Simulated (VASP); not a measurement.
# YSb (R-3m) in VASP: a series of runs

The runs below take YSb through single point, with r2SCAN.

Program: VASP 6.6.1. These are calculated values, not measurements. Logs are shortened: lines on timing, memory, paths and dates and some standing lists are left out, and cuts for length are marked.

## (1) The cell of the first run

The structure is trigonal, space group R-3m (No. 166). Conventional cell: a = 3.474 Å, b = 3.474 Å, c = 17.019 Å, α = 90.00°, β = 90.00°, γ = 120.00°. Y (site symmetry -3m) has 6 Sb at 3.47 Å and 6 Y at 3.47 Å within 4.6 Å. Sb (site symmetry -3m) has 6 Y at 3.47 Å and 6 Sb at 3.47 Å within 4.6 Å.

## (2) Single point, r2SCAN

Input file POSCAR:

```
YSb
1.0
    1.6376687519      4.0941718799      4.0941718799
    4.0941718799      1.6376687519      4.0941718799
    4.0941718799      4.0941718799      1.6376687519
Y Sb
1 1
Direct
    0.5000000000      0.5000000000      0.5000000000
    0.0000000000      0.0000000000      0.0000000000
```

Input file INCAR.step1:

```
PREC = Accurate
ENCUT = 520
ISMEAR = 0
SIGMA = 0.15
LREAL = False
LASPH = True
NELM = 60
NBANDS = 15
GGA = PE
ALGO = Normal
EDIFF = 1E-4
LWAVE = True
LCHARG = False
```

Input file INCAR.step2:

```
PREC = Accurate
ENCUT = 520
EDIFF = 1E-7
ISMEAR = 0
SIGMA = 0.15
LREAL = False
LASPH = True
NELM = 60
ALGO = Normal
ISIF = 2
LWAVE = False
LCHARG = False
METAGGA = R2SCAN
LMIXTAU = True
NBANDS = 15
ISTART = 1
```

Input file KPOINTS:

```
regular mesh
0
Gamma
  14 14 14
```

Potentials or basis: VASP PAW PBE potentials, release 64 (Y_sv, Sb).

On the command line:

```bash
> cat potpaw_PBE.64/Y_sv/POTCAR potpaw_PBE.64/Sb/POTCAR > POTCAR
> cp INCAR.step1 INCAR
> mpirun -np 1 vasp_std > vasp.out
> cp INCAR.step2 INCAR
> mpirun -np 1 vasp_std > vasp.out
```

OUTCAR:

```text
PREC = Accurate
   ENCUT = 520
   EDIFF = 1E-7
   ISMEAR = 0
   LREAL = False
   LASPH = True
   NELM = 60
   ISIF = 2
   METAGGA = R2SCAN
   ISTART = 1

 ion  position               nearest neighbor table
   1  0.500  0.500  0.500-   2 3.47   2 3.47   2 3.47   2 3.47   2 3.47   2 3.47
   2  0.000  0.000  0.000-   1 3.47   1 3.47   1 3.47   1 3.47   1 3.47   1 3.47

  LATTYP: Found a trigonal (rhomboedric) cell.
 ALAT       =     6.0171792150
 COS(alpha) =     0.8333333333

  Lattice vectors:

 A1 = (   1.6376687519,   4.0941718799,   4.0941718799)
 A2 = (   4.0941718799,   1.6376687519,   4.0941718799)
 A3 = (   4.0941718799,   4.0941718799,   1.6376687519)

Analysis of symmetry for initial positions (statically):
=====================================================================
 Subroutine PRICEL returns:
 Original cell was already a primitive cell.

 Routine SETGRP: Setting up the symmetry group for a
 trigonal (rhombohedral) supercell.

 Subroutine GETGRP returns: Found 12 space group operations
 (whereof 12 operations were pure point group operations)
 out of a pool of 12 trial point group operations.

The static configuration has the point symmetry D_3d.

Analysis of symmetry for dynamics (positions and initial velocities):
=====================================================================
 Subroutine PRICEL returns:
 Original cell was already a primitive cell.

 Routine SETGRP: Setting up the symmetry group for a
 trigonal (rhombohedral) supercell.

 Subroutine GETGRP returns: Found 12 space group operations
 (whereof 12 operations were pure point group operations)
 out of a pool of 12 trial point group operations.

The dynamic configuration has the point symmetry D_3d.

 Subroutine INISYM returns: Found 12 space group operations
 (whereof 12 operations are pure point group operations),
 and found     1 'primitive' translations

----------------------------------------------------------------------------------------

                                     Primitive cell

  volume of cell :      59.2942

  direct lattice vectors                    reciprocal lattice vectors
     1.637668752  4.094171880  4.094171880    -0.237464926  0.169617804  0.169617804
     4.094171880  1.637668752  4.094171880     0.169617804 -0.237464926  0.169617804
     4.094171880  4.094171880  1.637668752     0.169617804  0.169617804 -0.237464926

  length of vectors
     6.017179215  6.017179215  6.017179215     0.337535169  0.337535169  0.337535169

  position of ions in fractional coordinates (direct lattice)
     0.500000000  0.500000000  0.500000000
     0.000000000  0.000000000  0.000000000

  ion indices of the primitive-cell ions
   primitive index   ion index
                 1           1
                 2           2

----------------------------------------------------------------------------------------

 KPOINTS: regular mesh

Automatic generation of k-mesh.
 Grid dimensions read from file:
 generate k-points for:   14   14   14

 Generating k-lattice:

  Cartesian coordinates                     Fractional coordinates (reciprocal lattice)
    -0.016961780  0.012115557  0.012115557     0.071428571  0.000000000  0.000000000
     0.012115557 -0.016961780  0.012115557     0.000000000  0.071428571  0.000000000
     0.012115557  0.012115557 -0.016961780     0.000000000  0.000000000  0.071428571

  Length of vectors
     0.024109655  0.024109655  0.024109655

  Shift w.r.t. Gamma in fractional coordinates (k-lattice)
     0.000000000  0.000000000  0.000000000

 Subroutine IBZKPT returns following result:
 ===========================================

 Found    288 irreducible k-points:

 Following reciprocal coordinates:
            Coordinates               Weight
  0.000000  0.000000  0.000000      1.000000
  0.071429 -0.000000 -0.000000      6.000000
  0.142857  0.000000  0.000000      6.000000
  0.214286  0.000000  0.000000      6.000000
  0.285714  0.000000 -0.000000      6.000000
  0.357143  0.000000  0.000000      6.000000
[... 16 lines left out ...]
  0.214286  0.142857  0.000000     12.000000
  0.285714  0.142857 -0.000000     12.000000
 [... further k-points ...]
   k-points           NKPTS =    288   k-points in BZ     NKDIM =    288   number of bands    NBANDS=     15
   number of dos      NEDOS =    301   number of ions     NIONS =      2
   total plane-waves  NPLWV = 110592
   dimension x,y,z NGX =    48 NGY =   48 NGZ =   48
   dimension x,y,z NGXF=    96 NGYF=   96 NGZF=   96
   ions per type =               1   1
   NGX,Y,Z   is equivalent  to a cutoff of  13.26, 13.26, 13.26 a.u.
   NGXF,Y,Z  is equivalent  to a cutoff of  26.52, 26.52, 26.52 a.u.
 SYSTEM =  unknown system
   PREC   = accura    normal or accurate (medium, high low for compatibility)
   ISTART =      1    job   : 0-new  1-cont  2-samecut
   ICHARG =      0    charge: 1-file 2-atom 10-const
   ISPIN  =      1    spin polarized calculation?
   LNONCOLLINEAR =      F non collinear calculations
   LSORBIT =      F    spin-orbit coupling
   LASPH  =      T    aspherical Exc in radial PAW
   ENCUT  =  520.0 eV  38.22 Ry    6.18 a.u.  11.19 11.19 11.19*2*pi/ulx,y,z
   NELM   =     60;   NELMIN=  2; NELMDL=  0     # of ELM steps
   EDIFF  = 0.1E-06   stopping-criterion for ELM
   LREAL  =      F    real-space projection
   EDIFFG = 0.1E-05   stopping-criterion for IOM
   NSW    =      0    number of steps for IOM
   IBRION =     -1    ionic relax: 0-MD 1-quasi-New 2-CG
   NFREE  =      0    steps in history (QN), initial steepest desc. (CG)
   ISIF   =      2    stress and relaxation
   ISYM   =      2    0-nonsym 1-usesym 2-fastsym
   POTIM  = 0.5000    time-step for ionic-motion
   TEBEG  =    0.0;   TEEND  =   0.0 temperature during run
   PSTRESS=    0.0 pullay stress
   NELECT =      16.0000    total number of electrons
   NUPDOWN=      -1.0000    fix difference up-down
   EMIN   =  10.00;   EMAX   =-10.00  energy-range for DOS
   EFERMI =   0.00;   METHOD = LEGACY
   ISMEAR =     0;   SIGMA  =   0.15  broadening in eV -4-tet -1-fermi 0-gaus
   EFERMI_NEDOS =   21; number of points for ismear=-14 and -15
   IALGO  =     38    algorithm
   IMIX   =      4    mixing-type and parameters
     AMIX     =   0.40;   BMIX     =  1.00
     AMIX_MAG =   1.60;   BMIX_MAG =  1.00
  volume/ion in A,a.u.               =      29.65       200.07
  Fermi-wavevector in a.u.,A,eV,Ry     =   1.057899  1.999139 15.226962  1.119150
  Thomas-Fermi vector in A             =   2.193189
   LORBIT       =      0    0 simple, 1 ext, 2 COOP (PROOUT), +10 PAW based schemes
   METAGGA = R2SCAN    functional components
   LHFCALC =     F    Hartree Fock is set to
   AEXX    =    0.0000 exact exchange contribution
   IVDW    =     0    specifies the selected vdW correction
   LEPSILON=     F    determine dielectric tensor
   LRPA    =     F    only Hartree local field effects (RPA)
 non-spin polarized calculation
 Gauss-broadening in eV      SIGMA  =   0.15
  energy-cutoff  :      520.00
  volume of cell :       59.29
 maximum number of plane-waves:      1623
 NGX is ok and might be reduce to    48
   NGX = 23   NGY = 23   NGZ = 23

 number of electron      16.0000000 magnetization

 Free energy of the ion-electron system (eV)
  ---------------------------------------------------
  ext. energy  EPLUGINS =         0.00000000
  ---------------------------------------------------
  free energy    TOTEN  =       -46.75833628 eV

  energy without entropy =      -46.73867553  energy(sigma->0) =      -46.74850590

 E-fermi :   5.7186     XC(G=0): -10.3902

 val. band max:        5.7095643235   @ k =  -0.3571   0.4286   0.3571
 cond. band min:       5.7340862888   @ k =   0.3571   0.2143   0.0000
 fundamental gap:      0.0245219653
 Fermi energy:         5.7185667312

 k-point     1 :       0.0000    0.0000    0.0000
  band No.  band energies     occupation
      1     -38.8398      2.00000
      2     -18.2425      2.00000
      3     -17.8502      2.00000
      4     -17.8502      2.00000
      5      -5.9797      2.00000
      6       2.0691      2.00000
      7       2.8541      2.00000
      8       7.6544      0.00000
      9       7.6545      0.00000
     10       9.0228      0.00000
     11       9.6930      0.00000
     12       9.6930      0.00000
     13       9.7450      0.00000
     14       9.7451      0.00000
     15      14.6491      0.00000

 k-point     2 :       0.0714   -0.0000   -0.0000
  band No.  band energies     occupation
      1     -38.8363      2.00000
      2     -18.2377      2.00000
      3     -17.8822      2.00000
      4     -17.8572      2.00000
      5      -5.8915      2.00000
      6       2.0760      2.00000
      7       3.0264      2.00000
      8       7.4530      0.00000
      9       7.7741      0.00000
     10       8.5661      0.00000
     11       9.0742      0.00000
     12       9.3001      0.00000
     13       9.9112      0.00000
     14      10.2241      0.00000
     15      14.7350      0.00000

 k-point     3 :       0.1429    0.0000    0.0000
  band No.  band energies     occupation
      1     -38.8266      2.00000
      2     -18.2242      2.00000
      3     -17.9709      2.00000
      4     -17.8770      2.00000
      5      -5.6298      2.00000
      6       2.1274      2.00000
      7       3.4862      2.00000
      8       6.7738      0.00000
      9       7.3640      0.00000
     10       8.1260      0.00000
     11       8.3873      0.00000
     12       9.3712      0.00000
     13       9.7618      0.00000
     14      10.5296      0.00000
     15      14.0464      0.00000

 k-point     4 :       0.2143    0.0000    0.0000
  band No.  band energies     occupation
      1     -38.8125      2.00000
      2     -18.2048      2.00000
      3     -18.0966      2.00000
      4     -17.9053      2.00000
      5      -5.2035      2.00000
      6       2.2402      2.00000
      7       4.1191      2.00000
      8       5.2877      1.99995
      9       6.7640      0.00000
     10       7.7369      0.00000
     11       8.6959      0.00000
     12       9.5401      0.00000
     13       9.5575      0.00000
     14      10.6540      0.00000
     15      13.1094      0.00000
[... 307 lines left out ...]
 k-point    22 :       0.1429    0.1429    0.0000
  band No.  band energies     occupation
      1     -38.8266      2.00000
      2     -18.2248      2.00000
      3     -17.9708      2.00000
      4     -17.8770      2.00000
      5      -5.6170      2.00000
      6       1.9500      2.00000
      7       3.6724      2.00000
      8       7.0130      0.00000
      9       7.0919      0.00000
     10       7.9872      0.00000
     11       8.8378      0.00000
     12       8.9168      0.00000
     13      10.0697      0.00000
     14      10.4179      0.00000
     15      14.2270      0.00000

 k-point    23 :       0.2143    0.1429    0.0000
  band No.  band energies     occupation
      1     -38.8178      2.00000
      2     -18.2128      2.00000
      3     -18.0451      2.00000
      4     -17.8993      2.00000
      5      -5.3565      2.00000
      6       2.0160      2.00000
      7       4.0891      2.00000
      8       6.1388      0.00007
      9       6.6793      0.00000
     10       7.7789      0.00000
     11       8.5507      0.00000
     12       9.2069      0.00000
     13       9.8387      0.00000
     14      10.5933      0.00000
     15      14.1690      0.00000

 k-point    24 :       0.2857    0.1429   -0.0000
  band No.  band energies     occupation
      1     -38.8051      2.00000
      2     -18.1953      2.00000
      3     -18.1442      2.00000
      4     -17.9380      2.00000
      5      -4.9381      2.00000
      6       2.1799      2.00000
      7       4.6298      2.00000
      8       5.0250      2.00000
      9       6.1962      0.00001
     10       6.9689      0.00000
     11       8.9809      0.00000
     12       9.4349      0.00000
     13       9.5550      0.00000
     14      10.6771      0.00000
     15      13.8257      0.00000

 [... further k-points ...]

------------------------ aborting loop because EDIFF is reached ----------------------------------------

  FORCE on cell =-STRESS in cart. coord.  units (eV):
  Direction    XX          YY          ZZ          XY          YZ          ZX
  --------------------------------------------------------------------------------------
  -------------------------------------------------------------------------------------
  Total       -1.4953905     -1.4953905     -1.4953905     -1.1906948     -1.1906948     -1.1906948
  in kB      -40.4066881    -40.4066881    -40.4066881    -32.1735584    -32.1735584    -32.1735584
  external PRESSURE =     -40.4066881 kB  Pullay stress =       0.0000000 kB

 VOLUME and BASIS-vectors are now :
 -----------------------------------------------------------------------------
  energy-cutoff  :      520.00
  volume of cell :       59.29
      direct lattice vectors                 reciprocal lattice vectors
     1.637668752  4.094171880  4.094171880    -0.237464926  0.169617804  0.169617804
     4.094171880  1.637668752  4.094171880     0.169617804 -0.237464926  0.169617804
     4.094171880  4.094171880  1.637668752     0.169617804  0.169617804 -0.237464926

 POSITION                                       TOTAL-FORCE (eV/Angst)
 -----------------------------------------------------------------------------------
      4.91301      4.91301      4.91301        -0.000000      0.000000      0.000000
      0.00000      0.00000      0.00000         0.000000     -0.000000     -0.000000
 -----------------------------------------------------------------------------------
    total drift:                               -0.000000     -0.000000     -0.000000

  FREE ENERGIE OF THE ION-ELECTRON SYSTEM (eV)
  ---------------------------------------------------
  free  energy   TOTEN  =       -46.7583362808 eV

  energy  without entropy=      -46.7386755289  energy(sigma->0) =      -46.74850590
```

It took 32 min on 1 thread of Intel Xeon 6975P-C (Granite Rapids), shared host; peak memory 0.62 GiB.

What came out:

```
Free energy            : -46.7583 eV
Pressure               : -4.0 GPa
Band gap on the k mesh : zero (bands 8 and 9 overlap by 2.33 eV)
```

Levels at points of the mesh, in eV from the Fermi level:
```tsv
k point	band 4	band 5	band 6	band 7	band 8	band 9	band 10	band 11	band 12	band 13
(0.00, 0.00, 0.00)	-23.57	-11.70	-3.65	-2.86	1.94	1.94	3.30	3.97	3.97	4.03
(0.50, 0.00, 0.00)	-23.71	-8.69	-5.12	-3.05	-0.68	0.71	1.84	3.81	4.71	4.85
(0.50, 0.50, 0.00)	-23.71	-8.87	-4.70	-1.82	-1.45	0.50	1.40	2.29	3.14	4.60
(0.50, 0.50, 0.50)	-23.57	-11.43	-5.59	-0.95	1.68	1.68	3.52	3.52	4.52	5.32
```

Caveat: the cell stands under tension; the PAW data sets were made with another functional, which shifts forces and pressure a little; spin-orbit coupling is left out, which moves the levels of the heavy elements.

## (3) Single point, r2SCAN

Input file POSCAR:

```
YSb
1.0
   -0.6707303259      2.7985644631      2.7985644631
    2.7985644631     -0.6707303259      2.7985644631
    2.7985644631      2.7985644631     -0.6707303259
Y Sb
1 1
Direct
    0.5000000000      0.5000000000      0.5000000000
    0.0000000000      0.0000000000      0.0000000000
```

Input file INCAR.step1:

```
ALGO = Normal
EDIFF = 1E-4
ENCUT = 520
GGA = PE
ISMEAR = 0
LASPH = T
LCHARG = F
LREAL = F
LWAVE = T
NBANDS = 15
NELM = 100
PREC = Accurate
SIGMA = 0.15
```

Input file INCAR.step2:

```
ALGO = Normal
EDIFF = 1E-6
ENCUT = 520
ISIF = 2
ISMEAR = 0
ISTART = 1
LASPH = T
LCHARG = T
LELF = T
LMIXTAU = T
LREAL = F
LVHAR = T
LWAVE = F
METAGGA = R2SCAN
NBANDS = 15
NELM = 100
PREC = Accurate
SIGMA = 0.15
```

Input file KPOINTS:

```
k-points
0
Gamma
  14 14 14
```

Potentials or basis: VASP PAW PBE potentials, release 64 (Y_sv, Sb).

On the command line:

```bash
> cat potpaw_PBE.64/Y_sv/POTCAR potpaw_PBE.64/Sb/POTCAR > POTCAR
> cp INCAR.step1 INCAR
> mpirun -np 1 vasp_std > vasp.out
> cp INCAR.step2 INCAR
> mpirun -np 1 vasp_std > vasp.out
```

Run time: 5.1 min. Hardware: 1 thread of Intel Xeon 6975P-C (Granite Rapids), shared host; peak memory 0.42 GiB.

The run converged. Its results:

| Property | Result |
| --- | --- |
| Free energy | -48.2627 eV |
| Pressure | -2.0 GPa |
| Band gap on the k mesh | zero (bands 8 and 9 overlap by 0.42 eV) |

Stress tensor (GPa, compression positive):
```
-1.95  2.64  2.64
 2.64 -1.95  2.64
 2.64  2.64 -1.95
```

Levels at points of the mesh, in eV from the Fermi level:
| k point | band 5 | band 6 | band 7 | band 8 | band 9 | band 10 | band 11 | band 12 |
| --- | --- | --- | --- | --- | --- | --- | --- | --- |
| (0.00, 0.00, 0.00) | -10.80 | -0.22 | -0.22 | -0.04 | -0.04 | 0.97 | 1.97 | 1.97 |
| (0.50, 0.00, 0.00) | -9.45 | -5.03 | -2.25 | -0.63 | 1.37 | 2.03 | 3.91 | 4.09 |
| (0.50, 0.50, 0.00) | -9.31 | -3.63 | -2.49 | -0.72 | 0.28 | 1.77 | 1.89 | 3.65 |
| (0.50, 0.50, 0.50) | -8.34 | -4.32 | -3.45 | -3.45 | 2.00 | 3.72 | 3.72 | 3.84 |

Caveat: semilocal functionals underestimate gaps, and a narrow one can read as zero; the PAW data sets were made with another functional, which shifts forces and pressure a little; spin-orbit coupling is left out, which moves the levels of the heavy elements.

The gap in the log of VASP goes by the Fermi energy; the results here count the filled bands.